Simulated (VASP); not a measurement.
# MnGa (P-6m2) in VASP: single point with PBEsol

Aim: the single point of MnGa with PBEsol.

Program: VASP 6.6.1. These are calculated values, not measurements. Logs are shortened: lines on timing, memory, paths and dates and some standing lists are left out, and cuts for length are marked.

## (1) The cell of the first run

The structure is hexagonal, space group P-6m2 (No. 187). The conventional cell has a = 2.787 Å, b = 2.787 Å, c = 4.124 Å, α = 90.00°, β = 90.00°, γ = 120.00°. Mn (site symmetry -6m2) has 6 Ga at 2.62 Å and 6 Mn at 2.79 Å within 3.5 Å. Within 3.5 Å of Ga (site symmetry -6m2) lie 6 Mn at 2.62 Å and 6 Ga at 2.79 Å.

## (2) Single point, PBEsol, collinear spin, ferromagnetic start (13.87 Å³/atom)

Contents of INCAR:

```
SYSTEM = MnGa
  PREC = Accurate
  ENCUT = 520
  EDIFF = 1E-7
  ISMEAR = 0
  SIGMA = 0.1
  LREAL = .FALSE.
  LASPH = .TRUE.
  NELM = 150
  ALGO = Normal
  ISIF = 2
  LWAVE = .FALSE.
  LCHARG = .FALSE.
  ISPIN = 2
  MAGMOM = 1.89 0
  LORBIT = 11
  LMAXMIX = 4
  GGA = PS
  NBANDS = 24
```

Contents of KPOINTS:

```
Automatic mesh
0
G
  18 18 10
  0 0 0
```

Contents of POSCAR:

```
MnGa
1.0
    2.7872006428      0.0000000000      0.0000000000
   -1.3936003214      2.4137865621      0.0000000000
    0.0000000000      0.0000000000      4.1239810904
Mn Ga
1 1
Direct
    0.0000000000      0.0000000000      0.0000000000
    0.3333333333      0.6666666667      0.5000000000
```

Potentials or basis: VASP PAW PBE potentials, release 64 (Mn_pv, Ga_d).

On the command line:

```sh
cat potpaw_PBE.64/Mn_pv/POTCAR potpaw_PBE.64/Ga_d/POTCAR > POTCAR
mpirun -np 1 vasp_std > vasp.out
```

OUTCAR:

```text
SYSTEM = MnGa
   PREC = Accurate
   ENCUT = 520
   EDIFF = 1E-7
   ISMEAR = 0
   LREAL = .FALSE.
   LASPH = .TRUE.
   NELM = 150
   ISIF = 2
   ISPIN = 2
   LORBIT = 11
   GGA = PS

 ion  position               nearest neighbor table
   1  0.000  0.000  0.000-   2 2.62   2 2.62   2 2.62   2 2.62   2 2.62   2 2.62
   2  0.333  0.667  0.500-   1 2.62   1 2.62   1 2.62   1 2.62   1 2.62   1 2.62

  LATTYP: Found a hexagonal cell.
 ALAT       =     2.7872006428
 C/A-ratio  =     1.4796139995

  Lattice vectors:

 A1 = (   2.7872006428,   0.0000000000,   0.0000000000)
 A2 = (  -1.3936003214,   2.4137865621,   0.0000000000)
 A3 = (   0.0000000000,   0.0000000000,   4.1239810904)

Analysis of symmetry for initial positions (statically):
=====================================================================
 Subroutine PRICEL returns:
 Original cell was already a primitive cell.

 Routine SETGRP: Setting up the symmetry group for a
 hexagonal supercell.

 Subroutine GETGRP returns: Found 12 space group operations
 (whereof 12 operations were pure point group operations)
 out of a pool of 24 trial point group operations.

The static configuration has the point symmetry D_3h.

Analysis of symmetry for dynamics (positions and initial velocities):
=====================================================================
 Subroutine PRICEL returns:
 Original cell was already a primitive cell.

 Routine SETGRP: Setting up the symmetry group for a
 hexagonal supercell.

 Subroutine GETGRP returns: Found 12 space group operations
 (whereof 12 operations were pure point group operations)
 out of a pool of 24 trial point group operations.

The dynamic configuration has the point symmetry D_3h.

Analysis of structural, dynamic, and magnetic symmetry:
=====================================================================
 Subroutine PRICEL returns:
 Original cell was already a primitive cell.

 Routine SETGRP: Setting up the symmetry group for a
 hexagonal supercell.

 Subroutine GETGRP returns: Found 12 space group operations
 (whereof 12 operations were pure point group operations)
 out of a pool of 24 trial point group operations.

The overall configuration has the point symmetry D_3h.

 Subroutine INISYM returns: Found 12 space group operations
 (whereof 12 operations are pure point group operations),
 and found     1 'primitive' translations

----------------------------------------------------------------------------------------

                                     Primitive cell

  volume of cell :      27.7449

  direct lattice vectors                    reciprocal lattice vectors
     2.787200643  0.000000000  0.000000000     0.358782925  0.207143418  0.000000000
    -1.393600321  2.413786562  0.000000000     0.000000000  0.414286837  0.000000000
     0.000000000  0.000000000  4.123981090     0.000000000  0.000000000  0.242484138

  length of vectors
     2.787200643  2.787200643  4.123981090     0.414286837  0.414286837  0.242484138

  position of ions in fractional coordinates (direct lattice)
     0.000000000  0.000000000  0.000000000
     0.333333333  0.666666667  0.500000000

  ion indices of the primitive-cell ions
   primitive index   ion index
                 1           1
                 2           2

----------------------------------------------------------------------------------------

 KPOINTS: Automatic mesh

Automatic generation of k-mesh.
 Grid dimensions read from file:
 generate k-points for:   18   18   10

 Generating k-lattice:

  Cartesian coordinates                     Fractional coordinates (reciprocal lattice)
     0.019932385  0.011507968  0.000000000     0.055555556  0.000000000  0.000000000
     0.000000000  0.023015935  0.000000000     0.000000000  0.055555556  0.000000000
     0.000000000  0.000000000  0.024248414     0.000000000  0.000000000  0.100000000

  Length of vectors
     0.023015935  0.023015935  0.024248414

  Shift w.r.t. Gamma in fractional coordinates (k-lattice)
     0.000000000  0.000000000  0.000000000

 Subroutine IBZKPT returns following result:
 ===========================================

 Found    222 irreducible k-points:

 Following reciprocal coordinates:
            Coordinates               Weight
  0.000000  0.000000  0.000000      1.000000
  0.055556  0.000000  0.000000      6.000000
  0.111111  0.000000  0.000000      6.000000
  0.166667  0.000000  0.000000      6.000000
  0.222222  0.000000  0.000000      6.000000
  0.277778  0.000000  0.000000      6.000000
[... 16 lines left out ...]
  0.333333  0.111111  0.000000     12.000000
  0.388889  0.111111  0.000000     12.000000
 [... further k-points ...]
   k-points           NKPTS =    222   k-points in BZ     NKDIM =    222   number of bands    NBANDS=     24
   number of dos      NEDOS =    301   number of ions     NIONS =      2
   total plane-waves  NPLWV =  18432
   dimension x,y,z NGX =    24 NGY =   24 NGZ =   32
   dimension x,y,z NGXF=    48 NGYF=   48 NGZF=   64
   ions per type =               1   1
   NGX,Y,Z   is equivalent  to a cutoff of  14.32, 14.32, 12.90 a.u.
   NGXF,Y,Z  is equivalent  to a cutoff of  28.63, 28.63, 25.80 a.u.
 SYSTEM =  MnGa
   PREC   = accura    normal or accurate (medium, high low for compatibility)
   ISTART =      0    job   : 0-new  1-cont  2-samecut
   ICHARG =      2    charge: 1-file 2-atom 10-const
   ISPIN  =      2    spin polarized calculation?
   LNONCOLLINEAR =      F non collinear calculations
   LSORBIT =      F    spin-orbit coupling
   LASPH  =      T    aspherical Exc in radial PAW
   ENCUT  =  520.0 eV  38.22 Ry    6.18 a.u.   5.18  5.18  7.67*2*pi/ulx,y,z
   NELM   =    150;   NELMIN=  2; NELMDL= -5     # of ELM steps
   EDIFF  = 0.1E-06   stopping-criterion for ELM
   LREAL  =      F    real-space projection
   EDIFFG = 0.1E-05   stopping-criterion for IOM
   NSW    =      0    number of steps for IOM
   IBRION =     -1    ionic relax: 0-MD 1-quasi-New 2-CG
   NFREE  =      0    steps in history (QN), initial steepest desc. (CG)
   ISIF   =      2    stress and relaxation
   ISYM   =      2    0-nonsym 1-usesym 2-fastsym
   POTIM  = 0.5000    time-step for ionic-motion
   TEBEG  =    0.0;   TEEND  =   0.0 temperature during run
   PSTRESS=    0.0 pullay stress
   NELECT =      26.0000    total number of electrons
   NUPDOWN=      -1.0000    fix difference up-down
   EMIN   =  10.00;   EMAX   =-10.00  energy-range for DOS
   EFERMI =   0.00;   METHOD = LEGACY
   ISMEAR =     0;   SIGMA  =   0.10  broadening in eV -4-tet -1-fermi 0-gaus
   EFERMI_NEDOS =   21; number of points for ismear=-14 and -15
   IALGO  =     38    algorithm
   IMIX   =      4    mixing-type and parameters
     AMIX     =   0.40;   BMIX     =  1.00
     AMIX_MAG =   1.60;   BMIX_MAG =  1.00
  volume/ion in A,a.u.               =      13.87        93.62
  Fermi-wavevector in a.u.,A,eV,Ry     =   1.602033  3.027403 34.919469  2.566509
  Thomas-Fermi vector in A             =   2.698917
   LORBIT       =     11    0 simple, 1 ext, 2 COOP (PROOUT), +10 PAW based schemes
   GGA     = PS    functional components
   LHFCALC =     F    Hartree Fock is set to
   AEXX    =    0.0000 exact exchange contribution
   IVDW    =     0    specifies the selected vdW correction
   LEPSILON=     F    determine dielectric tensor
   LRPA    =     F    only Hartree local field effects (RPA)
 spin polarized calculation
 Gauss-broadening in eV      SIGMA  =   0.10
  energy-cutoff  :      520.00
  volume of cell :       27.74
 maximum number of plane-waves:       766
 NGX is ok and might be reduce to    24
   NGX = 11   NGY = 11   NGZ = 15

 number of electron      26.0000001 magnetization       2.2031652

 Free energy of the ion-electron system (eV)
  ---------------------------------------------------
  ext. energy  EPLUGINS =         0.00000000
  ---------------------------------------------------
  free energy    TOTEN  =       -13.08033257 eV

  energy without entropy =      -13.06982779  energy(sigma->0) =      -13.07508018

 E-fermi :   7.7210     XC(G=0): -12.7067

 val. band max:        7.7202639013   @ k =   0.3889   0.0556   0.0000
 cond. band min:       7.7245007991   @ k =   0.2778   0.2778   0.2000
 fundamental gap:      0.0042368978
 Fermi energy:         7.7210160659

 spin component 1

 k-point     1 :       0.0000    0.0000    0.0000
  band No.  band energies     occupation
      1     -41.0042      1.00000
      2     -40.8328      1.00000
      3     -40.8328      1.00000
      4      -6.9402      1.00000
      5      -6.9124      1.00000
      6      -6.9124      1.00000
[... 16 lines left out ...]
     23      30.0165      0.00000
     24      30.9457      0.00000
[... 598 lines left out ...]
      2     -40.9800      1.00000
      3     -40.8862      1.00000
      4      -7.0659      1.00000
      5      -6.8820      1.00000
      6      -6.7237      1.00000
[... 16 lines left out ...]
     23      24.2108      0.00000
     24      30.8933      0.00000

 [... further k-points ...]

 spin component 2

 k-point     1 :       0.0000    0.0000    0.0000
  band No.  band energies     occupation
      1     -38.4835      1.00000
      2     -38.3967      1.00000
      3     -38.3967      1.00000
      4      -6.9769      1.00000
      5      -6.9344      1.00000
      6      -6.9344      1.00000
[... 16 lines left out ...]
     23      30.0052      0.00000
     24      30.9932      0.00000
[... 598 lines left out ...]
      2     -38.4559      1.00000
      3     -38.4559      1.00000
      4      -7.0907      1.00000
      5      -6.9000      1.00000
      6      -6.7409      1.00000
[... 16 lines left out ...]
     23      24.6934      0.00000
     24      31.1357      0.00000

 [... further k-points ...]

------------------------ aborting loop because EDIFF is reached ----------------------------------------

  FORCE on cell =-STRESS in cart. coord.  units (eV):
  Direction    XX          YY          ZZ          XY          YZ          ZX
  --------------------------------------------------------------------------------------
  -------------------------------------------------------------------------------------
  Total       -1.5100525     -1.5100525     -1.5391092      0.0000000     -0.0000000      0.0000000
  in kB      -87.2004790    -87.2004790    -88.8784070      0.0000000     -0.0000000      0.0000000
  external PRESSURE =     -87.7597883 kB  Pullay stress =       0.0000000 kB

 VOLUME and BASIS-vectors are now :
 -----------------------------------------------------------------------------
  energy-cutoff  :      520.00
  volume of cell :       27.74
      direct lattice vectors                 reciprocal lattice vectors
     2.787200643  0.000000000  0.000000000     0.358782925  0.207143418  0.000000000
    -1.393600321  2.413786562  0.000000000     0.000000000  0.414286837  0.000000000
     0.000000000  0.000000000  4.123981090     0.000000000  0.000000000  0.242484138

 POSITION                                       TOTAL-FORCE (eV/Angst)
 -----------------------------------------------------------------------------------
      0.00000      0.00000      0.00000        -0.000000      0.000000      0.000000
     -0.00000      1.60919      2.06199         0.000000     -0.000000      0.000000
 -----------------------------------------------------------------------------------
    total drift:                               -0.000000      0.000000     -0.000000

  FREE ENERGIE OF THE ION-ELECTRON SYSTEM (eV)
  ---------------------------------------------------
  free  energy   TOTEN  =       -13.0803325692 eV

  energy  without entropy=      -13.0698277905  energy(sigma->0) =      -13.07508018

 total charge

# of ion       s       p       d       tot
------------------------------------------
    1        0.299   6.270   5.077  11.647
    2        0.915   0.826  10.005  11.746
--------------------------------------------------
tot          1.215   7.096  15.082  23.393

 magnetization (x)

# of ion       s       p       d       tot
------------------------------------------
    1        0.003  -0.008   2.319   2.314
    2       -0.037  -0.076   0.005  -0.108
--------------------------------------------------
tot         -0.035  -0.083   2.324   2.206
```

Wall time 4.2 min (1 thread of AMD EPYC 7R13 (Zen 3), shared host); peak memory 0.31 GiB.

Results:

- Free energy: -13.0803 eV
- Pressure: -8.8 GPa
- Net moment: 2.20 μB per cell
- Site moments: Mn +2.31; Ga -0.11 μB
- Valence electrons inside the program's atomic spheres: Mn 11.65; Ga 11.75

Levels at points of the mesh, in eV from the Fermi level:
Spin up:
```tsv
k point	band 12	band 13	band 14	band 15	band 16	band 17
(0.00, 0.00, 0.00)	-1.47	-1.47	-0.78	-0.78	3.22	13.48
(0.50, 0.00, 0.00)	-2.59	-1.07	0.14	1.12	5.15	6.00
(0.00, 0.00, 0.50)	-1.42	-1.42	-0.83	-0.83	10.96	12.34
(0.50, 0.00, 0.50)	-1.33	-1.24	-0.33	0.15	1.15	4.31
```
Spin down:
```tsv
k point	band 8	band 9	band 10	band 11	band 12	band 13	band 14	band 15	band 16	band 17
(0.00, 0.00, 0.00)	-14.39	-11.01	-2.24	-1.84	0.50	0.50	1.72	1.72	4.37	13.50
(0.50, 0.00, 0.00)	-14.31	-4.92	-4.28	-1.56	-1.05	1.35	2.38	2.93	5.59	6.17
(0.00, 0.00, 0.50)	-14.39	-9.86	-6.36	-0.49	0.56	0.56	1.63	1.63	11.15	12.84
(0.50, 0.00, 0.50)	-14.31	-4.65	-3.33	-2.18	-0.20	0.72	0.92	2.39	2.87	5.56
```

Caveat: the cell stands under tension; the PAW data sets were made with another functional, which shifts forces and pressure a little.
